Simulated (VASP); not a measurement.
# Si (Cmcm) in VASP: a series of runs

The runs below take Si through single point, with LDA.

Program: VASP 6.6.1. These are calculated values, not measurements. Logs are shortened: lines on timing, memory, paths and dates and some standing lists are left out, and cuts for length are marked.

## (1) The cell of the first run

The structure is orthorhombic, space group Cmcm (No. 63). Conventional cell: a = 3.422 Å, b = 7.244 Å, c = 6.289 Å, α = 90.00°, β = 90.00°, γ = 90.00°. Si (site symmetry m) has 4 Si at 2.24 to 2.54 Å within 3.0 Å.

## (2) Single point, LDA (strain -0.1000 x Voigt [1, -1, 0, 0, 0, 0])

INCAR

```
  PREC = Accurate
  ENCUT = 520
  EDIFF = 1E-6
  ISMEAR = 0
  SIGMA = 0.03
  LREAL = False
  LASPH = True
  NELM = 80
  ALGO = Normal
  ISIF = 2
  LWAVE = False
  LCHARG = True
  GGA = CA
  LELF = True
  LVHAR = True
  NBANDS = 16
```

KPOINTS

```
regular mesh
0
Gamma
  12 12 6
```

POSCAR

```
Si
1.0
    3.4217779264      0.0000000000      0.0000000000
   -1.7108889632      3.6218680793      0.0000000000
    0.0000000000      0.0000000000      6.2891202194
Si
4
Direct
    0.3333333333      0.6666666667      0.0630332926
    0.6666666667      0.3333333333      0.5630332926
    0.3333333333      0.6666666667      0.4369667074
    0.6666666667      0.3333333333      0.9369667074
```

Potentials or basis: VASP PAW LDA potentials, release 64 (Si).

The run is started by

```bash
$ cat potpaw_LDA.64/Si/POTCAR > POTCAR
$ mpirun -np 1 vasp_std > vasp.out
```

OUTCAR:

```text
PREC = Accurate
   ENCUT = 520
   EDIFF = 1E-6
   ISMEAR = 0
   LREAL = False
   LASPH = True
   NELM = 80
   ISIF = 2
   GGA = CA

 ion  position               nearest neighbor table
   1  0.333  0.667  0.063-   4 2.24   4 2.24   3 2.35   4 2.54
   2  0.667  0.333  0.563-   3 2.24   3 2.24   4 2.35   3 2.54
   3  0.333  0.667  0.437-   2 2.24   2 2.24   1 2.35   2 2.54
   4  0.667  0.333  0.937-   1 2.24   1 2.24   2 2.35   1 2.54

  LATTYP: Found a base centered orthorhombic cell.
 ALAT       =     3.4217779264
 B/A-ratio  =     2.1169509870
 C/A-ratio  =     1.8379685516

  Lattice vectors:

 A1 = (   1.7108889632,  -3.6218680793,   0.0000000000)
 A2 = (   1.7108889632,   3.6218680793,   0.0000000000)
 A3 = (   0.0000000000,   0.0000000000,   6.2891202194)

Analysis of symmetry for initial positions (statically):
=====================================================================
 Subroutine PRICEL returns:
 Original cell was already a primitive cell.

 Routine SETGRP: Setting up the symmetry group for a
 base centered orthorhombic supercell.

 Subroutine GETGRP returns: Found  8 space group operations
 (whereof  4 operations were pure point group operations)
 out of a pool of  8 trial point group operations.

The static configuration has the point symmetry C_2h.
 The point group associated with its full space group is D_2h.

Analysis of symmetry for dynamics (positions and initial velocities):
=====================================================================
 Subroutine PRICEL returns:
 Original cell was already a primitive cell.

 Routine SETGRP: Setting up the symmetry group for a
 base centered orthorhombic supercell.

 Subroutine GETGRP returns: Found  8 space group operations
 (whereof  4 operations were pure point group operations)
 out of a pool of  8 trial point group operations.

The dynamic configuration has the point symmetry C_2h.
 The point group associated with its full space group is D_2h.

 Subroutine INISYM returns: Found  8 space group operations
 (whereof  4 operations are pure point group operations),
 and found     1 'primitive' translations

----------------------------------------------------------------------------------------

                                     Primitive cell

  volume of cell :      77.9425

  direct lattice vectors                    reciprocal lattice vectors
     3.421777926  0.000000000  0.000000000     0.292245734  0.138050307  0.000000000
    -1.710888963  3.621868079  0.000000000     0.000000000  0.276100614  0.000000000
     0.000000000  0.000000000  6.289120219     0.000000000  0.000000000  0.159004752

  length of vectors
     3.421777926  4.005629717  6.289120219     0.323211163  0.276100614  0.159004752

  position of ions in fractional coordinates (direct lattice)
     0.333333333  0.666666667  0.063033293
     0.666666667  0.333333333  0.563033293
     0.333333333  0.666666667  0.436966707
     0.666666667  0.333333333  0.936966707

  ion indices of the primitive-cell ions
   primitive index   ion index
                 1           1
                 2           2
                 3           3
                 4           4

----------------------------------------------------------------------------------------

 KPOINTS: regular mesh

Automatic generation of k-mesh.
 Grid dimensions read from file:
 generate k-points for:   12   12    6

 Generating k-lattice:

  Cartesian coordinates                     Fractional coordinates (reciprocal lattice)
     0.024353811  0.011504192  0.000000000     0.083333333  0.000000000  0.000000000
     0.000000000  0.023008384  0.000000000     0.000000000  0.083333333  0.000000000
     0.000000000  0.000000000  0.026500792     0.000000000  0.000000000  0.166666667

  Length of vectors
     0.026934264  0.023008384  0.026500792

  Shift w.r.t. Gamma in fractional coordinates (k-lattice)
     0.000000000  0.000000000  0.000000000

 Subroutine IBZKPT returns following result:
 ===========================================

 Found    172 irreducible k-points:

 Following reciprocal coordinates:
            Coordinates               Weight
  0.000000  0.000000  0.000000      1.000000
  0.083333  0.000000  0.000000      4.000000
  0.166667  0.000000  0.000000      4.000000
  0.250000 -0.000000  0.000000      4.000000
  0.333333  0.000000  0.000000      4.000000
  0.416667  0.000000  0.000000      4.000000
[... 16 lines left out ...]
  0.333333  0.166667  0.000000      4.000000
  0.416667  0.166667  0.000000      4.000000
 [... further k-points ...]
   k-points           NKPTS =    172   k-points in BZ     NKDIM =    172   number of bands    NBANDS=     16
   number of dos      NEDOS =    301   number of ions     NIONS =      4
   total plane-waves  NPLWV =  40320
   dimension x,y,z NGX =    28 NGY =   30 NGZ =   48
   dimension x,y,z NGXF=    56 NGYF=   60 NGZF=   96
   ions per type =               4
   NGX,Y,Z   is equivalent  to a cutoff of  13.60, 12.45, 12.69 a.u.
   NGXF,Y,Z  is equivalent  to a cutoff of  27.21, 24.90, 25.38 a.u.
 SYSTEM =  unknown system
   PREC   = accura    normal or accurate (medium, high low for compatibility)
   ISTART =      0    job   : 0-new  1-cont  2-samecut
   ICHARG =      2    charge: 1-file 2-atom 10-const
   ISPIN  =      1    spin polarized calculation?
   LNONCOLLINEAR =      F non collinear calculations
   LSORBIT =      F    spin-orbit coupling
   LASPH  =      T    aspherical Exc in radial PAW
   ENCUT  =  520.0 eV  38.22 Ry    6.18 a.u.   6.36  7.45 11.69*2*pi/ulx,y,z
   NELM   =     80;   NELMIN=  2; NELMDL= -5     # of ELM steps
   EDIFF  = 0.1E-05   stopping-criterion for ELM
   LREAL  =      F    real-space projection
   EDIFFG = 0.1E-04   stopping-criterion for IOM
   NSW    =      0    number of steps for IOM
   IBRION =     -1    ionic relax: 0-MD 1-quasi-New 2-CG
   NFREE  =      0    steps in history (QN), initial steepest desc. (CG)
   ISIF   =      2    stress and relaxation
   ISYM   =      2    0-nonsym 1-usesym 2-fastsym
   POTIM  = 0.5000    time-step for ionic-motion
   TEBEG  =    0.0;   TEEND  =   0.0 temperature during run
   PSTRESS=    0.0 pullay stress
   NELECT =      16.0000    total number of electrons
   NUPDOWN=      -1.0000    fix difference up-down
   EMIN   =  10.00;   EMAX   =-10.00  energy-range for DOS
   EFERMI =   0.00;   METHOD = LEGACY
   ISMEAR =     0;   SIGMA  =   0.03  broadening in eV -4-tet -1-fermi 0-gaus
   EFERMI_NEDOS =   21; number of points for ismear=-14 and -15
   IALGO  =     38    algorithm
   IMIX   =      4    mixing-type and parameters
     AMIX     =   0.40;   BMIX     =  1.00
     AMIX_MAG =   1.60;   BMIX_MAG =  1.00
  volume/ion in A,a.u.               =      19.49       131.50
  Fermi-wavevector in a.u.,A,eV,Ry     =   0.965732  1.824969 12.689320  0.932639
  Thomas-Fermi vector in A             =   2.095474
   LORBIT       =      0    0 simple, 1 ext, 2 COOP (PROOUT), +10 PAW based schemes
   GGA     = CA    functional components
   LHFCALC =     F    Hartree Fock is set to
   AEXX    =    0.0000 exact exchange contribution
   IVDW    =     0    specifies the selected vdW correction
   LEPSILON=     F    determine dielectric tensor
   LRPA    =     F    only Hartree local field effects (RPA)
 non-spin polarized calculation
 Gauss-broadening in eV      SIGMA  =   0.03
  energy-cutoff  :      520.00
  volume of cell :       77.94
 maximum number of plane-waves:      2134
 NGX is ok and might be reduce to    28
   NGX = 13   NGY = 15   NGZ = 23

 number of electron      15.9999999 magnetization

 Free energy of the ion-electron system (eV)
  ---------------------------------------------------
  ext. energy  EPLUGINS =         0.00000000
  ---------------------------------------------------
  free energy    TOTEN  =       -22.96341683 eV

  energy without entropy =      -22.96306744  energy(sigma->0) =      -22.96324214

 E-fermi :   6.3150     XC(G=0):  -9.7109

 val. band max:        6.2863941475   @ k =   0.0833   0.0000   0.0000
 cond. band min:       6.3207971832   @ k =   0.0833   0.0833   0.0000
 fundamental gap:      0.0344030357
 Fermi energy:         6.3149630911

 k-point     1 :       0.0000    0.0000    0.0000
  band No.  band energies     occupation
      1      -6.1795      2.00000
      2      -3.8661      2.00000
      3      -1.1633      2.00000
      4       4.0393      2.00000
      5       5.5882      2.00000
      6       5.7841      2.00000
[... 8 lines left out ...]
     15      11.7528      0.00000
     16      11.9318      0.00000

 k-point     2 :       0.0833    0.0000    0.0000
  band No.  band energies     occupation
      1      -6.0840      2.00000
      2      -3.7695      2.00000
      3      -1.0990      2.00000
      4       3.7871      2.00000
      5       4.8795      2.00000
      6       5.5303      2.00000
[... 8 lines left out ...]
     15      11.6055      0.00000
     16      12.4384      0.00000

 k-point     3 :       0.1667    0.0000    0.0000
  band No.  band energies     occupation
      1      -5.7990      2.00000
      2      -3.4808      2.00000
      3      -0.9264      2.00000
      4       3.1205      2.00000
      5       3.8142      2.00000
      6       4.7923      2.00000
[... 8 lines left out ...]
     15      11.3412      0.00000
     16      11.9401      0.00000

 k-point     4 :       0.2500   -0.0000    0.0000
  band No.  band energies     occupation
      1      -5.3303      2.00000
      2      -3.0041      2.00000
      3      -0.7455      2.00000
      4       2.0324      2.00000
      5       3.2663      2.00000
      6       3.4932      2.00000
[... 8 lines left out ...]
     15      11.4981      0.00000
     16      12.6176      0.00000
[... 324 lines left out ...]
 k-point    22 :       0.2500    0.1667    0.0000
  band No.  band energies     occupation
      1      -4.7519      2.00000
      2      -2.4210      2.00000
      3      -1.1091      2.00000
      4       1.5925      2.00000
      5       2.0470      2.00000
      6       2.1049      2.00000
[... 8 lines left out ...]
     15      13.0675      0.00000
     16      13.5748      0.00000

 k-point    23 :       0.3333    0.1667    0.0000
  band No.  band energies     occupation
      1      -4.0361      2.00000
      2      -1.6833      2.00000
      3      -1.5650      2.00000
      4       1.1891      2.00000
      5       1.3001      2.00000
      6       2.0464      2.00000
[... 8 lines left out ...]
     15      13.0301      0.00000
     16      14.1818      0.00000

 k-point    24 :       0.4167    0.1667    0.0000
  band No.  band energies     occupation
      1      -3.2745      2.00000
      2      -2.2823      2.00000
      3      -0.8596      2.00000
      4       0.1887      2.00000
      5       1.2614      2.00000
      6       2.3565      2.00000
[... 8 lines left out ...]
     15      12.2496      0.00000
     16      12.7733      0.00000

 [... further k-points ...]
[... 5 lines left out ...]
  --------------------------------------------------------------------------------------
  -------------------------------------------------------------------------------------
  Total        9.6058507     -5.1933618     -0.3092199      0.0000000      0.0000000      0.0000000
  in kB      197.4567893   -106.7541630     -6.3562892      0.0000000      0.0000000      0.0000000
  external PRESSURE =      28.1154457 kB  Pullay stress =       0.0000000 kB

 VOLUME and BASIS-vectors are now :
 -----------------------------------------------------------------------------
  energy-cutoff  :      520.00
  volume of cell :       77.94
      direct lattice vectors                 reciprocal lattice vectors
     3.421777926  0.000000000  0.000000000     0.292245734  0.138050307  0.000000000
    -1.710888963  3.621868079  0.000000000     0.000000000  0.276100614  0.000000000
     0.000000000  0.000000000  6.289120219     0.000000000  0.000000000  0.159004752

 POSITION                                       TOTAL-FORCE (eV/Angst)
 -----------------------------------------------------------------------------------
     -0.00000      2.41458      0.39642         0.000000      1.362369      0.327987
      1.71089      1.20729      3.54098        -0.000000     -1.362369      0.327987
     -0.00000      2.41458      2.74814         0.000000      1.362369     -0.327987
      1.71089      1.20729      5.89270        -0.000000     -1.362369     -0.327987
 -----------------------------------------------------------------------------------
    total drift:                               -0.000000      0.000000     -0.000000

  FREE ENERGIE OF THE ION-ELECTRON SYSTEM (eV)
  ---------------------------------------------------
  free  energy   TOTEN  =       -22.9634168316 eV

  energy  without entropy=      -22.9630674417  energy(sigma->0) =      -22.96324214
```

Wall time 2.6 min (1 thread of Intel Xeon Platinum 8259CL at 2.50GHz (Skylake/Cascade Lake), shared host); peak memory 0.26 GiB.

What came out:

```yaml
Free_energy: -22.9634 eV
Pressure: 2.8 GPa
Largest_force: 1.401 eV/Å
Band_gap_on_the_k_mesh: zero (band 8 reaches 6.86 eV, above the bottom of band 9 at 6.04 eV)
```

Forces on the atoms (eV/Å):
```
Si   0.000  1.362  0.328
Si   0.000 -1.362  0.328
Si   0.000  1.362 -0.328
Si   0.000 -1.362 -0.328
```

Stress tensor (GPa, compression positive):
```
 19.75   0.00   0.00
  0.00 -10.68   0.00
  0.00   0.00  -0.64
```

Levels at points of the mesh, in eV from the Fermi level:
```csv
k point,band 5,band 6,band 7,band 8,band 9,band 10,band 11,band 12
"(0.00, 0.00, 0.00)",-0.73,-0.53,-0.53,-0.44,0.72,1.50,2.18,2.72
"(0.50, 0.00, 0.00)",-4.64,-3.84,-2.86,-1.88,-0.27,1.56,2.49,2.68
"(0.00, 0.50, 0.00)",-5.19,-3.19,-1.66,-0.12,1.84,2.98,3.42,4.18
"(0.00, 0.00, 0.50)",-1.55,-1.55,-0.15,-0.15,0.39,0.39,3.40,3.40
"(0.50, 0.00, 0.50)",-3.06,-3.06,-2.30,-2.30,0.29,0.29,1.60,1.60
"(0.00, 0.50, 0.50)",-2.88,-2.88,-1.05,-1.05,1.09,1.09,2.60,2.60
```

Caveat: the cell differs from its parent crystal (strain -0.1000 x Voigt [1, -1, 0, 0, 0, 0]); forces of over 1 eV/Å act on the atoms, so gaps and moduli don't describe the material at rest.

## (3) Single point, LDA (strain +0.1000 x Voigt [1, -1, 0, 0, 0, 0])

INCAR

```
PREC = Accurate
ENCUT = 520
EDIFF = 1E-6
ISMEAR = 0
SIGMA = 0.03
LREAL = False
LASPH = True
NELM = 80
ALGO = Normal
ISIF = 2
LWAVE = False
LCHARG = True
LELF = True
LVHAR = True
NBANDS = 16
```

KPOINTS is that of step 2.

POSCAR: that of step 2 with these lines changed.

```diff
@@ -2,4 +2,4 @@
 1.0
-    3.4217779264      0.0000000000      0.0000000000
-   -1.7108889632      3.6218680793      0.0000000000
+    4.1821730211      0.0000000000      0.0000000000
+   -2.0910865106      2.9633466104      0.0000000000
     0.0000000000      0.0000000000      6.2891202194
```

Potentials or basis: VASP PAW LDA potentials, release 64 (Si).

The run is started by

```bash
$ cat potpaw_LDA.64/Si/POTCAR > POTCAR
$ mpirun -np 1 vasp_std > vasp.out
```

Run time: 2.3 min. Hardware: 1 thread of Intel Xeon Platinum 8259CL at 2.50GHz (Skylake/Cascade Lake), shared host; peak memory 0.27 GiB.

It converged, with:

- Free energy: -22.8898 eV
- Pressure: 3.4 GPa
- Largest force: 2.541 eV/Å
- Band gap on the k mesh: zero (band 8 reaches 6.48 eV, above the bottom of band 9 at 5.47 eV)

Forces on the atoms (eV/Å):
```
Si   0.000 -2.495  0.481
Si   0.000  2.495  0.481
Si   0.000 -2.495 -0.481
Si   0.000  2.495 -0.481
```

Stress tensor (GPa, compression positive):
```
-13.57   0.00   0.00
  0.00  23.42   0.00
  0.00   0.00   0.49
```

Levels at points of the mesh, in eV from the Fermi level:
| k point | band 4 | band 5 | band 6 | band 7 | band 8 | band 9 | band 10 | band 11 | band 12 | band 13 |
| --- | --- | --- | --- | --- | --- | --- | --- | --- | --- | --- |
| (0.00, 0.00, 0.00) | -1.37 | -1.15 | 0.02 | 0.27 | 0.50 | 0.60 | 1.41 | 2.48 | 2.95 | 3.43 |
| (0.50, 0.00, 0.00) | -5.54 | -4.69 | -2.94 | -1.83 | -0.40 | 1.41 | 3.23 | 3.51 | 3.91 | 4.29 |
| (0.00, 0.50, 0.00) | -6.25 | -4.13 | -3.90 | -2.90 | -2.16 | -0.51 | 1.11 | 2.30 | 2.91 | 5.69 |
| (0.00, 0.00, 0.50) | -4.12 | -0.74 | -0.74 | -0.41 | -0.41 | 1.49 | 1.49 | 2.30 | 2.30 | 5.12 |
| (0.50, 0.00, 0.50) | -6.97 | -2.44 | -2.44 | -1.30 | -1.30 | 1.50 | 1.50 | 2.22 | 2.22 | 6.14 |
| (0.00, 0.50, 0.50) | -7.17 | -3.23 | -3.23 | -2.07 | -2.07 | 0.02 | 0.02 | 2.08 | 2.08 | 5.02 |

Caveat: the cell differs from its parent crystal (strain +0.1000 x Voigt [1, -1, 0, 0, 0, 0]); forces of over 1 eV/Å act on the atoms, so gaps and moduli don't describe the material at rest.
